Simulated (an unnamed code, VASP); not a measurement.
**Cross-check of Si113Ge28 (amorphous Si0.8Ge0.2) between VASP and the unnamed code**

Wanted: the spread between two codes on one cell, functional and k mesh. Of the first pair: The structure shown is the start of the unnamed-code relaxation below; VASP solves that cell, so the two are compared at the walk's first step.

Method: plane waves, with VASP 6.6.1 beside it; LDA, in the unnamed code.

**1. The structure**

The cell holds 141 atoms: 113 Si and 28 Ge. Cell: a = 13.976 Å, b = 13.899 Å, c = 14.394 Å, α = 90.1°, β = 89.8°, γ = 90.9°. As first built, before any earlier steps moved the atoms or strained the cell (in the runner's words): 141 atoms (113 Si, 28 Ge) placed at random at 2.91 g/cm^3, melted at 3500 K for 10 ps at fixed volume with the Tersoff potential (Tersoff, Phys. Rev. B 39, 5566 (1989)). Quenched from 3500 K to 300 K at 10 K/ps and fixed volume, held 5 ps, then minimised at fixed cell.

**2. The unnamed code: relaxation, LDA**

The unnamed code runs on its default PAW (the set named soft_2) files.

The two programs are compared at the cell with which this relaxation starts, whose forces are those of its first step.

input.yaml

```yaml
crystal:
  lattice:
    - [13.97511, -0.10872, 0.02878]
    - [-0.10763, 13.89808, -0.0163]
    - [0.02849, -0.0163, 14.39381]
  atoms:
    - { symbol: Si, position: [0.07684, 0.12939, 0.39625] }
    - { symbol: Si, position: [0.1104, 0.64914, 0.41799] }
    - { symbol: Si, position: [0.57225, 0.59474, 0.59647] }
    - { symbol: Si, position: [0.05423, 0.28333, 0.33204] }
    - { symbol: Si, position: [0.7543, 0.93128, 0.21093] }
    - { symbol: Si, position: [0.44151, 0.84378, 0.987] }
    - { symbol: Si, position: [0.90272, 0.33261, 0.28806] }
    - { symbol: Si, position: [0.09081, 0.09523, 0.70262] }
    - { symbol: Si, position: [0.30396, 0.08077, 0.95944] }
    - { symbol: Si, position: [0.16827, 0.32718, 0.22552] }
    - { symbol: Si, position: [0.34493, 0.09221, 0.80269] }
    - { symbol: Si, position: [0.4285, 0.62803, 0.38408] }
    - { symbol: Si, position: [0.83558, 0.35987, 0.55223] }
    - { symbol: Si, position: [0.31913, 0.37556, 0.97446] }
    - { symbol: Si, position: [0.1401, 0.05258, 0.96263] }
    - { symbol: Si, position: [0.169, 0.92479, 0.18445] }
    - { symbol: Si, position: [0.60354, 0.77862, 0.60888] }
    - { symbol: Si, position: [0.71711, 0.05688, 0.31254] }
    - { symbol: Si, position: [0.23095, 0.75613, 0.5573] }
    - { symbol: Si, position: [0.65517, 0.19767, 0.24187] }
    - { symbol: Si, position: [0.11786, 0.82317, 0.43412] }
    - { symbol: Si, position: [0.17422, 0.80855, 0.06898] }
    - { symbol: Si, position: [0.88901, 0.10458, 0.87649] }
    - { symbol: Si, position: [0.96104, 0.71708, 0.61833] }
    - { symbol: Si, position: [0.46385, 0.20801, 0.28469] }
    - { symbol: Si, position: [0.44653, 0.2842, 0.64374] }
    - { symbol: Si, position: [0.527, 0.49366, 0.34923] }
    - { symbol: Si, position: [0.96238, 0.98507, 0.6468] }
    - { symbol: Si, position: [0.2652, 0.57786, 0.21852] }
    - { symbol: Si, position: [0.61088, 0.93461, 0.54122] }
[... 105 atom lines left out ...]
    - { symbol: Ge, position: [0.26603, 0.50473, 0.72516] }
    - { symbol: Ge, position: [0.23745, 0.67821, 0.88276] }
    - { symbol: Ge, position: [0.70593, 0.99043, 0.77331] }
    - { symbol: Ge, position: [0.68624, 0.29137, 0.59623] }
    - { symbol: Ge, position: [0.07698, 0.6667, 0.06322] }
    - { symbol: Ge, position: [0.68575, 0.34857, 0.00377] }
kpoints:
  mp_grid: { grid: [1, 1, 1] }
hamiltonian:
  xc: lda
scf:
  occupations: { method: fermi_dirac, width: 0.025 }
output:
  forces: true
  eigenvalues: true
  stress: true
relax:
  f_tol: 0.05
  max_steps: 70
```

Started as:

```console
> dft run input.yaml --threads 8 --pin off --max-ram 15872MiB --backend cpu --events-out ev --progress --plain --runs-dir out
```

Numbers of over 12 decimals in the logs are rounded to 6 here.

The log of the run:

```text
Warning: output.stress: scf.convergence.dr2_threshold = 1e-7 eV (the SCF's general default) is looser than the 1.08e-8 eV advised for a printed stress (1e-10 eV for each atom of the cell: 141, of which 108 are counted). What an SCF threshold leaves in a stress goes as its square root, and in the free energy as the threshold itself, and one threshold admits the most on a small cell: [figures from the program's tests c [...]
Engine: dft, aarch64-unknown-linux-gnu
Pseudopotentials: kind: paw
Pseudopotential: Si, paw, valence charge 4, recommended cutoff 420 eV (normal), Si.paw
Pseudopotential: Ge, paw, valence charge 14, recommended cutoff 420 eV (normal), Ge.paw
Functional definition: SPW92
  exchange = slater_x
  correlation = pw_c
Crystal: 141 atoms, lattice volume = 2795.486 Å³
Basis set: ecut = 420 eV, 54685 PW (Γ)
Bands: 563, of which v1, the nominal top of the filled ones, is band 422 counted from 1 (421 counted from 0)
Symmetry: 1 space group operations
Space group: P1 (ITA 1), of the structure as read, at distance tolerance 1.4e-4 Å
k-points: 1
Non-local potential: Si, projectors of the file, l = 0: 2, l = 1: 2, l = 2: 2
Non-local potential: Ge, projectors of the file, l = 0: 2, l = 1: 2, l = 2: 3, l = 3: 1
PAW form: soft (Blöchl's): semilocal exchange-correlation on the pseudo side does not see the compensation charge
PAW frozen core: Si, regenerated for the run's functional, and the local potential with it (the file was generated under x = pbe(κ = 0.804, μ = 0.219515), c = pbe(β = 0.066725))
PAW frozen core: Ge, regenerated for the run's functional, and the local potential with it (the file was generated under x = pbe(κ = 0.804, μ = 0.219515), c = pbe(β = 0.066725))
PAW one-centre angular grid: Si, 110 points (default); XC on 64 Gauss nodes
PAW one-centre angular grid: Ge, 590 points (default); XC on 64 Gauss nodes
Initial density: superposition of atomic densities (neutral atoms: chi_scale 0, normalization atom), corrected by the library's trained network
Initial wavefunctions: pseudopotential atomic-orbital guess
Functional: x = slater, c = lda
SCF iter   1: F=—  HF=-186786.828373 eV  |F-HF|=—  |Δ(HF+E_count)|=         —  Δρ=4.97e-3  dr2=1.16e0  ethr=1.77e-3  ⟨swp⟩=6.0  Hψ=2353  notcnv=0  defer=50
preconditioner: auto → Resta (q_TF=auto, 2.235 Å⁻¹)  ε∞=5.6  [insulator: Δε(μ)=0.276 eV  Ē_g=7.772 eV  σ=0.025 eV  W_gap=0.99  n_scr=508 (ndim 8)  ℏωp=16.7 eV  f_vac=0.004  D(μ)=0.67/eV (n_scr^D=0)  ε∞_Penn≈5.6]
SCF iter   2: F=—  HF=-186786.600461 eV  |F-HF|=—  |Δ(HF+E_count)|=   2.28e-1  Δρ=2.68e-3  dr2=2.69e-1  ethr=1.38e-4  ⟨swp⟩=2.0  Hψ=658  notcnv=0  defer=112
SCF iter   3: F=—  HF=-186786.529744 eV  |F-HF|=—  |Δ(HF+E_count)|=   7.07e-2  Δρ=3.85e-4  dr2=5.98e-3  ethr=3.19e-5  ⟨swp⟩=2.0  Hψ=638  notcnv=0  defer=125
SCF iter   4: F=—  HF=-186786.528990 eV  |F-HF|=—  |Δ(HF+E_count)|=   7.54e-4  Δρ=1.21e-4  dr2=5.28e-4  ethr=7.09e-7  ⟨swp⟩=2.0  Hψ=985  notcnv=0  defer=125
SCF iter   5: F=—  HF=-186786.528833 eV  |F-HF|=—  |Δ(HF+E_count)|=   1.57e-4  Δρ=5.23e-5  dr2=8.90e-5  ethr=6.25e-8  ⟨swp⟩=2.0  Hψ=860  notcnv=0  defer=125
SCF iter   6: F=-186786.528789 eV  HF=-186786.528790 eV  |F-HF|=7.52e-7  |Δ(HF+E_count)|=   4.25e-5  Δρ=1.56e-5  dr2=1.35e-5  ethr=7.41e-9  ⟨swp⟩=12.0  Hψ=2727  notcnv=0
SCF 1 converged in 6 iterations: F = -186786.528789 eV  dr2 = 1.35e-5
  greatest PAW one-centre occupation: 0.998 electrons in one spin orbital (limit 2), on the Ge atom at site 125 (counted from 0), in its partial waves of l = 2
relax step   1: F+E_penalty+E_count = -186786.52878949 eV  Δ(F+E_penalty+E_count) = +0.000e0 eV  max|allowed force component| = 1.508e-1 eV/Å  Δτ_max = 0.0000 Å  (6 SCF iters, dr2 threshold 6.25e-5 eV, accepted)
Initial density: handed on by an earlier stage of this run
Initial wavefunctions: those handed on with the density
iter 1 solved again at ethr=1.44e-6 eV; its pass at ethr=3.10e-3 eV (dr2=1.21e-2 eV) is discarded
[...]
- { symbol: Si, position: [0.163546, 0.416103, 0.974049] }
    - { symbol: Si, position: [0.851007, 0.077217, 0.564193] }
    - { symbol: Si, position: [0.483578, 0.875052, 0.833253] }
    - { symbol: Si, position: [0.578236, 0.784474, 0.058298] }
    - { symbol: Si, position: [0.802021, 0.802683, 0.304866] }
    - { symbol: Si, position: [0.517751, 0.966695, 0.411366] }
    - { symbol: Si, position: [0.859836, 0.494122, 0.839149] }
    - { symbol: Si, position: [0.524448, 0.663834, 0.161935] }
    - { symbol: Si, position: [0.275547, 0.684339, 0.346637] }
    - { symbol: Si, position: [0.421978, 0.631995, 0.542723] }
    - { symbol: Si, position: [0.744447, 0.989667, 0.462548] }
    - { symbol: Si, position: [0.058090, 0.355422, 0.716431] }
    - { symbol: Si, position: [0.674976, 0.350008, 0.317336] }
    - { symbol: Si, position: [0.823847, 0.622946, 0.595601] }
    - { symbol: Si, position: [0.786295, 0.617442, 0.077667] }
    - { symbol: Si, position: [0.280267, 0.432515, 0.296191] }
    - { symbol: Si, position: [0.376490, 0.617063, 0.102178] }
    - { symbol: Si, position: [0.00475545, 0.574676, 0.823861] }
    - { symbol: Si, position: [0.768412, 0.084091, 0.993692] }
    - { symbol: Si, position: [0.853654, 0.110677, 0.393541] }
    - { symbol: Si, position: [0.322687, 0.113614, 0.287436] }
    - { symbol: Si, position: [0.584689, 0.342015, 0.720994] }
    - { symbol: Si, position: [0.354794, 0.392160, 0.817863] }
    - { symbol: Si, position: [0.106535, 0.365985, 0.458000] }
[...]
- { symbol: Si, position: [0.498691, 0.035814, 0.796951] }
    - { symbol: Si, position: [0.085990, 0.411690, 0.114662] }
    - { symbol: Si, position: [0.136315, 0.800424, 0.821289] }
    - { symbol: Si, position: [0.115432, 0.072174, 0.119790] }
    - { symbol: Si, position: [0.654595, 0.658962, 0.981021] }
    - { symbol: Si, position: [0.622300, 0.089569, 0.901394] }
    - { symbol: Si, position: [0.604632, 0.929213, 0.144540] }
    - { symbol: Si, position: [0.885778, 0.245138, 0.147661] }
    - { symbol: Ge, position: [0.422685, 0.358374, 0.358064] }
    - { symbol: Ge, position: [0.630800, 0.826483, 0.766862] }
    - { symbol: Ge, position: [0.104941, 0.636110, 0.585601] }
    - { symbol: Ge, position: [0.572254, 0.057292, 0.646708] }
    - { symbol: Ge, position: [0.973412, 0.022447, 0.313907] }
    - { symbol: Ge, position: [0.986922, 0.734866, 0.779909] }
    - { symbol: Ge, position: [0.232855, 0.186855, 0.167679] }
    - { symbol: Ge, position: [0.541875, 0.070585, 0.058970] }
    - { symbol: Ge, position: [0.881205, 0.364674, 0.733694] }
    - { symbol: Ge, position: [0.527516, 0.739072, 0.309170] }
    - { symbol: Ge, position: [0.202766, 0.501148, 0.433012] }
    - { symbol: Ge, position: [0.476230, 0.523502, 0.850412] }
    - { symbol: Ge, position: [0.00231987, 0.161641, 0.543208] }
    - { symbol: Ge, position: [0.803987, 0.219546, 0.789815] }
    - { symbol: Ge, position: [0.378463, 0.794434, 0.731769] }
    - { symbol: Ge, position: [0.312254, 0.505961, 0.562063] }
    - { symbol: Ge, position: [0.948966, 0.353698, 0.033626] }
    - { symbol: Ge, position: [0.648842, 0.258900, 0.859122] }
    - { symbol: Ge, position: [0.820058, 0.466145, 0.998662] }
    - { symbol: Ge, position: [0.739967, 0.742071, 0.509259] }
    - { symbol: Ge, position: [0.998311, 0.604002, 0.303167] }
    - { symbol: Ge, position: [0.050916, 0.314680, 0.889129] }
    - { symbol: Ge, position: [0.267123, 0.504441, 0.725237] }
    - { symbol: Ge, position: [0.238337, 0.678361, 0.882254] }
    - { symbol: Ge, position: [0.706165, 0.990023, 0.773584] }
    - { symbol: Ge, position: [0.685345, 0.291954, 0.596402] }
    - { symbol: Ge, position: [0.076867, 0.666562, 0.062631] }
    - { symbol: Ge, position: [0.685269, 0.348301, 0.00371818] }
```

Run time: 87 s. Hardware: 8 threads of Arm Neoverse V1, shared host; peak memory 3.9 GiB.

Reading the cycles: dr2 is the Hartree energy of the density residual (eV), the measure of convergence; HF is the Harris–Foulkes estimate of the energy, which meets the free energy F at convergence.

**3. VASP: single point, LDA, start cell, pair 1**

The same cell, functional (in two slightly different forms), mesh and smearing now go to VASP, with its own data sets.

Lines of VASP's logs that name or quote its potential files are left out.

INCAR

```
SYSTEM = Si113Ge28
PREC = Accurate
ENCUT = 410
EDIFF = 1E-06
NELM = 120
ISMEAR = -1
SIGMA = 0.025
LREAL = Auto
ALGO = Normal
GGA = CA
NBANDS = 520
LORBIT = 11
LWAVE = .FALSE.
LCHARG = .FALSE.
ISIF = 2
LASPH = .TRUE.
GGA_COMPAT = .FALSE.
EFERMI = MIDGAP
```

POSCAR

```
Si113Ge28
1.0
   13.9751100000     -0.1087200000      0.0287800000
   -0.1076300000     13.8980800000     -0.0163000000
    0.0284900000     -0.0163000000     14.3938100000
Si Ge
113 28
Direct
    0.0768392873      0.1293928936      0.3962465580
    0.1104004520      0.6491411773      0.4179924340
    0.5722472514      0.5947395063      0.5964734131
    0.0542274546      0.2833274742      0.3320425636
    0.7542999392      0.9312829996      0.2109289452
    0.4415132507      0.8437776564      0.9869969678
    0.9027186227      0.3326098930      0.2880572482
    0.0908065930      0.0952307911      0.7026172256
    0.3039589080      0.0807726860      0.9594380263
    0.1682698236      0.3271797449      0.2255198745
    0.3449315418      0.0922130837      0.8026905971
    0.4285012890      0.6280325914      0.3840820925
    0.8355784007      0.3598731235      0.5522316875
    0.3191287365      0.3755611872      0.9744631284
    0.1401014759      0.0525772419      0.9626308037
    0.1689990295      0.9247881778      0.1844480548
    0.6035412950      0.7786213473      0.6088812906
    0.7171119165      0.0568825955      0.3125432881
    0.2309466665      0.7561326831      0.5573005561
    0.6551708415      0.1976728221      0.2418724612
    0.1178616696      0.8231705429      0.4341189456
    0.1742210850      0.8085480633      0.0689786270
    0.8890080008      0.1045784543      0.8764891977
    0.9610416881      0.7170820169      0.6183303557
    0.4638516335      0.2080122117      0.2846877199
    0.4465330375      0.2842004108      0.6437406945
    0.5269999813      0.4936572476      0.3492320347
    0.9623820922      0.9850693815      0.6468029851
    0.2651979067      0.5778635709      0.2185166249
    0.6108769287      0.9346065403      0.5412224455
[... 105 atom lines left out ...]
    0.2660275372      0.5047274567      0.7251569102
    0.2374468416      0.6782090947      0.8827628743
    0.7059313530      0.9904284443      0.7733065310
    0.6862396029      0.2913730885      0.5962284764
    0.0769765276      0.6666963599      0.0632182700
    0.6857483717      0.3485672836      0.0037686901
```

KPOINTS

```
Automatic mesh
0
Gamma
1 1 1
0 0 0
```

The projector-augmented-wave data sets are Si and Ge_d (LDA family, release 64).

Started as:

```console
> export OMP_NUM_THREADS=3
> mpirun -np 1 vasp_gam
```

The log of the run:

```text
[banner, memory and clock lines left out]
running    1 mpi-ranks, on    1 nodes
[...]
Offloading initialized ...    1 GPUs detected
[...]
LDA part: xc-table for (Slater(with rela. corr.)+CA(PZ))
 , standard interpolation
 POSCAR, INCAR and KPOINTS ok, starting setup
[...]
entering main loop
       N       E                     dE             d eps       ncg     rms          rms(c)
DAV:   1     0.143580575348E+05    0.14358E+05   -0.25908E+05  1168   0.251E+03
DAV:   2     0.239027784100E+04   -0.11968E+05   -0.11591E+05  1040   0.681E+02
DAV:   3    -0.385520885926E+03   -0.27758E+04   -0.25895E+04  1200   0.224E+02
DAV:   4    -0.784928281022E+03   -0.39941E+03   -0.38150E+03  1312   0.866E+01
[...]
DAV:  15    -0.788070904021E+03   -0.33393E-05   -0.23840E-04  1448   0.316E-02    0.267E-02
DAV:  16    -0.788070904525E+03   -0.50419E-06   -0.33754E-05  1240   0.169E-02    0.130E-02
DAV:  17    -0.788070904293E+03    0.23232E-06   -0.41978E-06   808   0.132E-02
   1 F= -.78807090E+03 E0= -.78806853E+03  d E =-.475789E-02
```

OUTCAR, selected parts (step 3):

```text
  FREE ENERGIE OF THE ION-ELECTRON SYSTEM (eV)
  ---------------------------------------------------
  free  energy   TOTEN  =      -788.0709042927 eV

  energy  without entropy=     -788.0661464018  energy(sigma->0) =     -788.06852535
```

The run ends at a pressure of 0.86 GPa, with forces up to 0.17 eV/Å.

**4. Side by side**

Known differences besides the potentials themselves: the two LDA forms differ slightly; the cutoff is 420 eV in the unnamed code and 410 eV in VASP (PREC = Accurate, projectors in real space); VASP's log shows a relativistic correction to its local exchange, the unnamed code's none. Total energies have different zeros and are not compared.

Forces on 10 of the 141 atoms, those with the largest forces and the largest differences (eV/Å; atoms numbered as in POSCAR):

| atom | unnamed code x, y, z | VASP x, y, z |
| --- | --- | --- |
| Si3 | 0.126, -0.049, 0.097 | 0.129, -0.053, 0.101 |
| Si14 | 0.122, -0.114, -0.016 | 0.123, -0.118, -0.012 |
| Si45 | -0.096, 0.109, -0.064 | -0.096, 0.111, -0.063 |
| Si63 | -0.132, 0.014, -0.069 | -0.134, 0.014, -0.069 |
| Si68 | -0.132, -0.019, -0.071 | -0.135, -0.022, -0.069 |
| Si91 | 0.151, -0.043, 0.032 | 0.157, -0.045, 0.032 |
| Si113 | 0.137, 0.051, 0.056 | 0.139, 0.050, 0.061 |
| Ge124 | -0.036, 0.018, -0.026 | -0.042, 0.022, -0.034 |
| Ge125 | 0.060, 0.009, 0.070 | 0.071, 0.014, 0.073 |
| Ge131 | -0.115, 0.029, 0.043 | -0.127, 0.032, 0.043 |

The forces differ by 3.1 meV/Å r.m.s., which is 5.4 % of the r.m.s. force of 0.058 eV/Å (both taken over all components).

**5. The unnamed code: relaxation, LDA**

This run makes the geometry at which the two programs are then compared.

The structure compared here is the end of the unnamed-code relaxation.

This is the run of step 2 again, met here at its other cell.

**6. VASP: single point, LDA, relaxed atoms in a fixed cell, pair 2**

The same cell, functional (in two slightly different forms), mesh and smearing now go to VASP, with its own data sets.

INCAR: that of step 3 with these lines changed.

```diff
@@ -2,3 +2,3 @@
 PREC = Accurate
-ENCUT = 410
+ENCUT = 500
 EDIFF = 1E-06
```

POSCAR

```
Si113Ge28
1.0
   13.9751100000     -0.1087200000      0.0287800000
   -0.1076300000     13.8980800000     -0.0163000000
    0.0284900000     -0.0163000000     14.3938100000
Si Ge
113 28
Direct
    0.0767600000      0.1288500000      0.3954400000
    0.1102800000      0.6498100000      0.4177600000
    0.5723000000      0.5948000000      0.5973100000
    0.0543400000      0.2825700000      0.3315800000
    0.7546900000      0.9321000000      0.2124500000
    0.4420100000      0.8443400000      0.9871100000
    0.9023200000      0.3325200000      0.2875400000
    0.0904900000      0.0958200000      0.7026600000
    0.3042100000      0.0806600000      0.9593100000
    0.1685100000      0.3272500000      0.2249100000
    0.3445700000      0.0923400000      0.8027700000
    0.4272700000      0.6278200000      0.3843500000
    0.8353200000      0.3602900000      0.5524700000
    0.3197800000      0.3751100000      0.9742000000
    0.1395600000      0.0525700000      0.9625800000
    0.1685100000      0.9244500000      0.1841300000
    0.6048000000      0.7780200000      0.6089400000
    0.7158500000      0.0577700000      0.3132100000
    0.2326400000      0.7568400000      0.5565400000
    0.6542100000      0.1989000000      0.2428800000
    0.1177000000      0.8236700000      0.4338100000
    0.1740500000      0.8086700000      0.0687200000
    0.8889000000      0.1043600000      0.8770700000
    0.9619200000      0.7181200000      0.6186700000
    0.4652000000      0.2078200000      0.2844100000
    0.4468700000      0.2841100000      0.6437600000
    0.5266600000      0.4938700000      0.3495500000
    0.9627300000      0.9854400000      0.6473500000
    0.2656200000      0.5778800000      0.2181900000
    0.6108000000      0.9340200000      0.5419100000
[... 105 atom lines left out ...]
    0.2671200000      0.5044400000      0.7252400000
    0.2383400000      0.6783600000      0.8822500000
    0.7061700000      0.9900200000      0.7735800000
    0.6853500000      0.2919500000      0.5964000000
    0.0768700000      0.6665600000      0.0626300000
    0.6852700000      0.3483000000      0.0037200000
```

KPOINTS is that of step 3.

The log of the run:

```text
[... set-up lines as in an earlier step ...]
 entering main loop
       N       E                     dE             d eps       ncg     rms          rms(c)
DAV:   1     0.159821085905E+05    0.15982E+05   -0.28722E+05  1160   0.280E+03
DAV:   2     0.275229362198E+04   -0.13230E+05   -0.12804E+05  1040   0.777E+02
DAV:   3    -0.326592037692E+03   -0.30789E+04   -0.28835E+04  1224   0.245E+02
DAV:   4    -0.779917646106E+03   -0.45333E+03   -0.43083E+03  1320   0.931E+01
[...]
DAV:  15    -0.788133039254E+03   -0.61616E-05   -0.20324E-04  1376   0.279E-02    0.249E-02
DAV:  16    -0.788133038421E+03    0.83260E-06   -0.18737E-05  1248   0.163E-02    0.112E-02
DAV:  17    -0.788133038374E+03    0.47585E-07   -0.41036E-06   808   0.817E-03
   1 F= -.78813304E+03 E0= -.78813060E+03  d E =-.488635E-02
```

Hardware: 1 × NVIDIA H100 80GB HBM3 (shared with other runs) with 1 MPI rank × 3 threads of AMD EPYC 7R13 (Zen 3), shared host.

OUTCAR, selected parts (step 6):

```text
  FREE ENERGIE OF THE ION-ELECTRON SYSTEM (eV)
  ---------------------------------------------------
  free  energy   TOTEN  =      -788.1330383738 eV

  energy  without entropy=     -788.1281520190  energy(sigma->0) =     -788.13059520
```

The run ends at a pressure of 0.78 GPa, with forces up to 0.035 eV/Å.

**7. Comparison**

What differs besides the data sets and the points named for the pairs above, as far as they apply: the cutoff is 420 eV in the unnamed code and 500 eV in VASP (PREC = Accurate, projectors in real space). Total energies have different zeros and are not compared.

The two programs side by side:

| quantity | unnamed code | VASP | difference |
| --- | --- | --- | --- |
| pressure (GPa) | 0.74 | 0.78 | -0.04 |
| gap on the k mesh (eV) | 0.243 | 0.243 | 0.000 |

The largest component of a force difference here is 13 meV/Å. A gap on the mesh is an upper bound, since the band edges may lie between its points.

**8. Outcome**

```json
{
 "r.m.s. force difference (single point, LDA, start cell, pair 1)": "3.1 meV/Å",
 "difference in gap on the k mesh (single point, LDA, relaxed atoms in a fixed cell, pair 2)": "4.4e-4 eV"
}
```

The r.m.s. force difference is 3.1 meV/Å (single point, LDA, start cell, pair 1), within the 12 meV/Å picked in this series as the mark of a large difference. How closely two codes agree says nothing of how well the functional describes the real material.

[Lines on the potential files, build, host, timing and source positions are cut from VASP's logs without a mark.]

[Logs are printed without paths, hosts, clocks, repeated set-up lines and the standing remarks that a program may print on its own settings, such as how far it seeks lower states.]

[Hosts, paths, dates, database ids (printed as entryN), source tags and the programs' standing remarks are cut or masked in the printed files.]

[VASP runs that did not converge can be left out without a line of their own.]
